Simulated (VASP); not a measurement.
# Core-hole spectrum of SnP

Wanted: the near-edge structure of SnP. The cell has space group I4mm. The start is a cell from a database of measured crystal structures.

Calculated with VASP 6.6.1; LDA; plane waves and PAW (P, Sn_d, P), in the first sound run; inputs show where later runs differ.

Most raw output is cut from this account.

### Step 1. Starting point

Symmetry: I4mm, No. 107, tetragonal system. Conventional cell: a = 3.831 Å, b = 3.831 Å, c = 5.963 Å, α = 90.00°, β = 90.00°, γ = 90.00°. P has 5 Sn at 2.55 to 2.74 Å nearest. Nearest to Sn lie 5 P at 2.55 to 2.74 Å. Farther neighbours are not listed.

### Step 2. Supercell without a hole

The cell without a hole gives, with ICORELEVEL = 1, the Kohn-Sham core levels of the initial state. It is a supercell, which puts a hole 5.4 Å from its nearest image.

Input file INCAR:

```
SYSTEM = SnP
PREC = Accurate
ENCUT = 400
EDIFF = 1E-05
NELM = 100
ISMEAR = 0
SIGMA = 0.05
LREAL = .FALSE.
ALGO = Normal
GGA = CA
NBANDS = 47
LWAVE = .FALSE.
LCHARG = .FALSE.
KPAR = 4
NCORE = 2
ICORELEVEL = 1
```

Input file POSCAR:

```
SnP
1.0
    3.8310000000     -3.8310000000      0.0000000000
   -3.8310000000     -3.8310000000      0.0000000000
    0.0000000000      3.8310000000     -5.9630000000
P Sn P
1 4 3
Direct
    0.0360000000      0.5360000000      0.0720000000
    0.2500000000      0.7500000000      0.5000000000
    0.5000000000      0.5000000000      0.0000000000
    0.7500000000      0.2500000000      0.5000000000
    0.0000000000      0.0000000000      0.0000000000
    0.2860000000      0.2860000000      0.5720000000
    0.5360000000      0.0360000000      0.0720000000
    0.7860000000      0.7860000000      0.5720000000
```

Input file KPOINTS:

```
Automatic mesh
0
Gamma
4 4 3
0 0 0
```

Potentials, in the order of the species: P, Sn_d and P (PBE family, release 64).

Command:

```
> mpirun -np 8 vasp_std
```

Wall time 6.8 s (8 MPI ranks of Intel Xeon Platinum 8559C (Emerald Rapids), shared host); peak memory 1.4 GiB; 49 s of CPU time.

The k-mesh is coarse for a metal. These are scalar-relativistic Kohn-Sham levels of the ground state, with no core hole, so they are not binding energies. The PAW data sets were made with PBE, though LDA sets exist; this is a small mismatch.

This step gave:

```
free energy (TOTEN)     : -42.51 eV
energy at zero smearing : -42.50 eV
Fermi energy            : 7.798 eV
pressure                : -1.074 GPa
```

The two shallowest core shells, for the first atom of each element alone. Core levels, by row:

| atom | shell | level below the Fermi level (eV) |
| --- | --- | --- |
| P1 | 2s | 168.4 |
| P1 | 2p | 118.9 |
| Sn2 | 4s | 129.7 |
| Sn2 | 4p | 85.43 |

### Step 3. K edge, Wyckoff site P a, full hole, excited electron kept

This step: supercell core-hole method, LDA, full hole, excited electron kept; plane waves and PAW (P, Sn_d, P) (VASP 6.6.1).

One core electron of the first atom, a species of its own in POSCAR, is moved to the lowest empty state, so the cell stays neutral. NBANDS covers the range above the edge.

Input file INCAR:

```
SYSTEM = SnP
PREC = Accurate
ENCUT = 400
EDIFF = 1E-06
NELM = 100
ISMEAR = 0
SIGMA = 0.05
LREAL = .FALSE.
ALGO = Normal
GGA = CA
NBANDS = 144
LWAVE = .FALSE.
LCHARG = .FALSE.
KPAR = 4
ICORELEVEL = 2
CLNT = 1
CLN = 1
CLL = 0
CLZ = 1
CH_LSPEC = .TRUE.
CH_NEDOS = 1500
CH_SIGMA = 1
```

POSCAR is that of step 2.

KPOINTS is that of step 2.

Command:

```
> mpirun -np 8 vasp_std
```

Elapsed: 25 s, on 8 MPI ranks; peak memory 1.9 GiB.

This run has no spin polarisation.

Numbers from this step:

| Item | Value |
| --- | --- |
| free energy (TOTEN) | -9.414 eV |
| energy at zero smearing | -9.410 eV |
| Fermi energy | 7.827 eV |
| pressure | 0.1967 GPa |

Smoothed further by a Gaussian, to a width of roughly 2 to 2.4 eV in all; heights scale with one over the cell volume; the energy axis is the program's own, and the fall at its high end is where NBANDS ends. The imaginary dielectric function times 10^5 by photon energy; read off at these points:

| photon energy (eV) | xx | zz |
| --- | --- | --- |
| 2087.0 | 1.2e-5 | 4.0e-6 |
| 2088.0 | 4.7e-4 | 1.8e-4 |
| 2089.0 | 0.00917 | 0.00416 |
| 2090.0 | 0.0782 | 0.0426 |
| 2091.0 | 0.287 | 0.196 |
| 2092.0 | 0.529 | 0.524 |
| 2093.0 | 0.734 | 1.11 |
| 2094.0 | 1.19 | 1.76 |
| 2094.5 | 1.49 | 1.87 |
| 2095.0 | 1.75 | 1.80 |
| 2095.6 | 1.88 | 1.60 |
| 2096.0 | 1.83 | 1.46 |
| 2097.0 | 1.45 | 1.13 |
| 2098.0 | 1.10 | 0.843 |
| 2099.0 | 0.811 | 0.592 |
| 2100.0 | 0.538 | 0.418 |
| 2101.0 | 0.388 | 0.420 |
| 2102.0 | 0.331 | 0.620 |
| 2103.0 | 0.372 | 0.823 |
| 2104.0 | 0.487 | 0.835 |
| 2105.0 | 0.589 | 0.731 |
| 2106.0 | 0.697 | 0.670 |
| 2107.0 | 0.758 | 0.673 |
| 2108.0 | 0.703 | 0.634 |
| 2109.0 | 0.621 | 0.592 |
| 2110.0 | 0.586 | 0.594 |
| 2111.0 | 0.567 | 0.612 |
| 2112.0 | 0.610 | 0.598 |
| 2113.0 | 0.732 | 0.556 |
| 2114.0 | 0.842 | 0.577 |
| 2115.0 | 0.897 | 0.661 |
| 2116.0 | 0.917 | 0.688 |
| 2116.2 | 0.918 | 0.683 |
| 2117.0 | 0.889 | 0.663 |
| 2118.0 | 0.740 | 0.675 |
| 2119.0 | 0.568 | 0.656 |
| 2120.0 | 0.489 | 0.623 |
| 2121.0 | 0.492 | 0.692 |
| 2122.0 | 0.613 | 0.824 |
| 2122.6 | 0.669 | 0.861 |
| 2122.8 | 0.671 | 0.856 |
| 2123.0 | 0.663 | 0.841 |
| 2124.0 | 0.496 | 0.631 |
| 2125.0 | 0.247 | 0.320 |
| 2126.0 | 0.0738 | 0.101 |
| 2127.0 | 0.0113 | 0.0175 |
| 2128.0 | 8.2e-4 | 0.00154 |
| 2129.0 | 2.5e-5 | 6.3e-5 |

The smoothed xx curve reaches a tenth of its top at about 2091 eV.

### Step 4. K edge, Wyckoff site P a, no hole

This step: supercell core-hole method, LDA, no hole; plane waves and PAW (P, Sn_d, P) (VASP 6.6.1).

With CLZ = 0 the final states feel no hole, which shows what the hole does. NBANDS covers the range above the edge.

INCAR: that of step 3 with these lines changed.

```diff
@@ -18,3 +18,3 @@
 CLL = 0
-CLZ = 1
+CLZ = 0
 CH_LSPEC = .TRUE.
```

POSCAR is that of step 3.

KPOINTS is that of step 3.

Command:

```
> mpirun -np 8 vasp_std
```

Wall time 22 s (8 MPI ranks); peak memory 1.8 GiB; 2.8 min of CPU time.

Numbers from this step:

```yaml
free_energy_toten: -42.51 eV
energy_at_zero_smearing: -42.50 eV
fermi_energy: 7.798 eV
pressure: -1.056 GPa
```

Smoothed further by a Gaussian, to a width of roughly 2 to 2.4 eV in all; heights scale with one over the cell volume; the energy axis is the program's own, and the fall at its high end is where NBANDS ends. Imaginary dielectric function times 10^5 against photon energy; read off at these points:

| photon energy (eV) | xx | zz |
| --- | --- | --- |
| 2088.0 | 8.5e-5 | 3.4e-5 |
| 2089.0 | 0.00260 | 1.0e-3 |
| 2090.0 | 0.0366 | 0.0132 |
| 2091.0 | 0.216 | 0.0753 |
| 2092.0 | 0.563 | 0.220 |
| 2093.0 | 0.736 | 0.469 |
| 2094.0 | 0.774 | 0.906 |
| 2095.0 | 1.04 | 1.31 |
| 2096.0 | 1.37 | 1.43 |
| 2096.2 | 1.41 | 1.43 |
| 2096.7 | 1.46 | 1.41 |
| 2097.0 | 1.46 | 1.38 |
| 2098.0 | 1.31 | 1.18 |
| 2099.0 | 1.12 | 0.871 |
| 2100.0 | 0.888 | 0.557 |
| 2101.0 | 0.650 | 0.401 |
| 2102.0 | 0.469 | 0.490 |
| 2103.0 | 0.385 | 0.703 |
| 2104.0 | 0.427 | 0.790 |
| 2105.0 | 0.501 | 0.736 |
| 2106.0 | 0.565 | 0.668 |
| 2107.0 | 0.627 | 0.658 |
| 2108.0 | 0.620 | 0.661 |
| 2109.0 | 0.572 | 0.627 |
| 2110.0 | 0.554 | 0.597 |
| 2111.0 | 0.547 | 0.581 |
| 2112.0 | 0.542 | 0.567 |
| 2113.0 | 0.589 | 0.530 |
| 2114.0 | 0.713 | 0.517 |
| 2115.0 | 0.827 | 0.570 |
| 2116.0 | 0.873 | 0.624 |
| 2117.0 | 0.911 | 0.637 |
| 2117.3 | 0.918 | 0.641 |
| 2118.0 | 0.890 | 0.657 |
| 2119.0 | 0.737 | 0.653 |
| 2120.0 | 0.570 | 0.590 |
| 2121.0 | 0.491 | 0.601 |
| 2122.0 | 0.566 | 0.732 |
| 2123.0 | 0.674 | 0.832 |
| 2123.2 | 0.675 | 0.831 |
| 2124.0 | 0.583 | 0.728 |
| 2125.0 | 0.322 | 0.412 |
| 2126.0 | 0.0997 | 0.129 |
| 2127.0 | 0.0152 | 0.0204 |
| 2128.0 | 0.00107 | 0.00163 |
| 2129.0 | 3.3e-5 | 6.6e-5 |

The smoothed xx curve reaches a tenth of its top at about 2091 eV.

### Step 5. Summary

This step: supercell core-hole method, LDA; plane waves and PAW (VASP 6.6.1).

This step runs nothing: it gathers the runs above.

Core-hole runs:

| site | hole | cost (core minutes) |
| --- | --- | --- |
| P a | full hole, excited electron kept | 3.33 |
| P a | no hole | 2.93 |

### Step 6. Outcome

```json
{
 "K edge of P a, full hole, excited electron kept": "xx reaches a tenth of its top at 2090.6 eV on the program's axis; share within the next 5 eV of the next 20 eV: 29 %",
 "K edge of P a, no hole": "xx reaches a tenth of its top at 2090.7 eV on the program's axis; share within the next 5 eV of the next 20 eV: 24 %"
}
```

**Reading.** The P K edge, for light polarised along x, reaches a tenth of its top at 2090.6 eV on the program's axis. That mark passes over any weaker pre-edge, and only dipole transitions enter. The electron from the core stays in the cell and fills some of the lowest empty states. Whether the program still counts those as final states wasn't checked, so features at and just under the onset are in doubt. Share of the first 20 eV of absorption that lies within 5 eV of the onset: 24 % with no hole and 29 % with full hole, excited electron kept. The hole draws weight to the edge. One site of the element was run (Wyckoff letter a). With 8 atoms and a 4×4×3 mesh the peak shapes still carry the imprint of the mesh, and the holes are close enough to feel one another. The fall at the high end is where NBANDS ends. The other core electrons stay frozen, so neither the program's energy axis nor the change of TOTEN is an excitation energy; spectra are aligned at the onset when set beside measurement. The atoms weren't relaxed and carry forces of up to 0.37 eV/Å at LDA in the cell without a hole, so the numbers belong to the given coordinates, and a relaxation would change them. Not tabulated here, as repeats of values shown or as unfit to read for their mesh, reference level or band range: core levels (K edge).

[Lines on the potential files, build, host, timing and source positions are cut from VASP's logs without a mark.]

[Logs are printed without paths, hosts, clocks, repeated set-up lines and the standing remarks that a program may print on its own settings, such as how far it seeks lower states.]

[Hosts, paths, dates, database ids (printed as entryN), source tags and the programs' standing remarks are cut or masked in the printed files.]
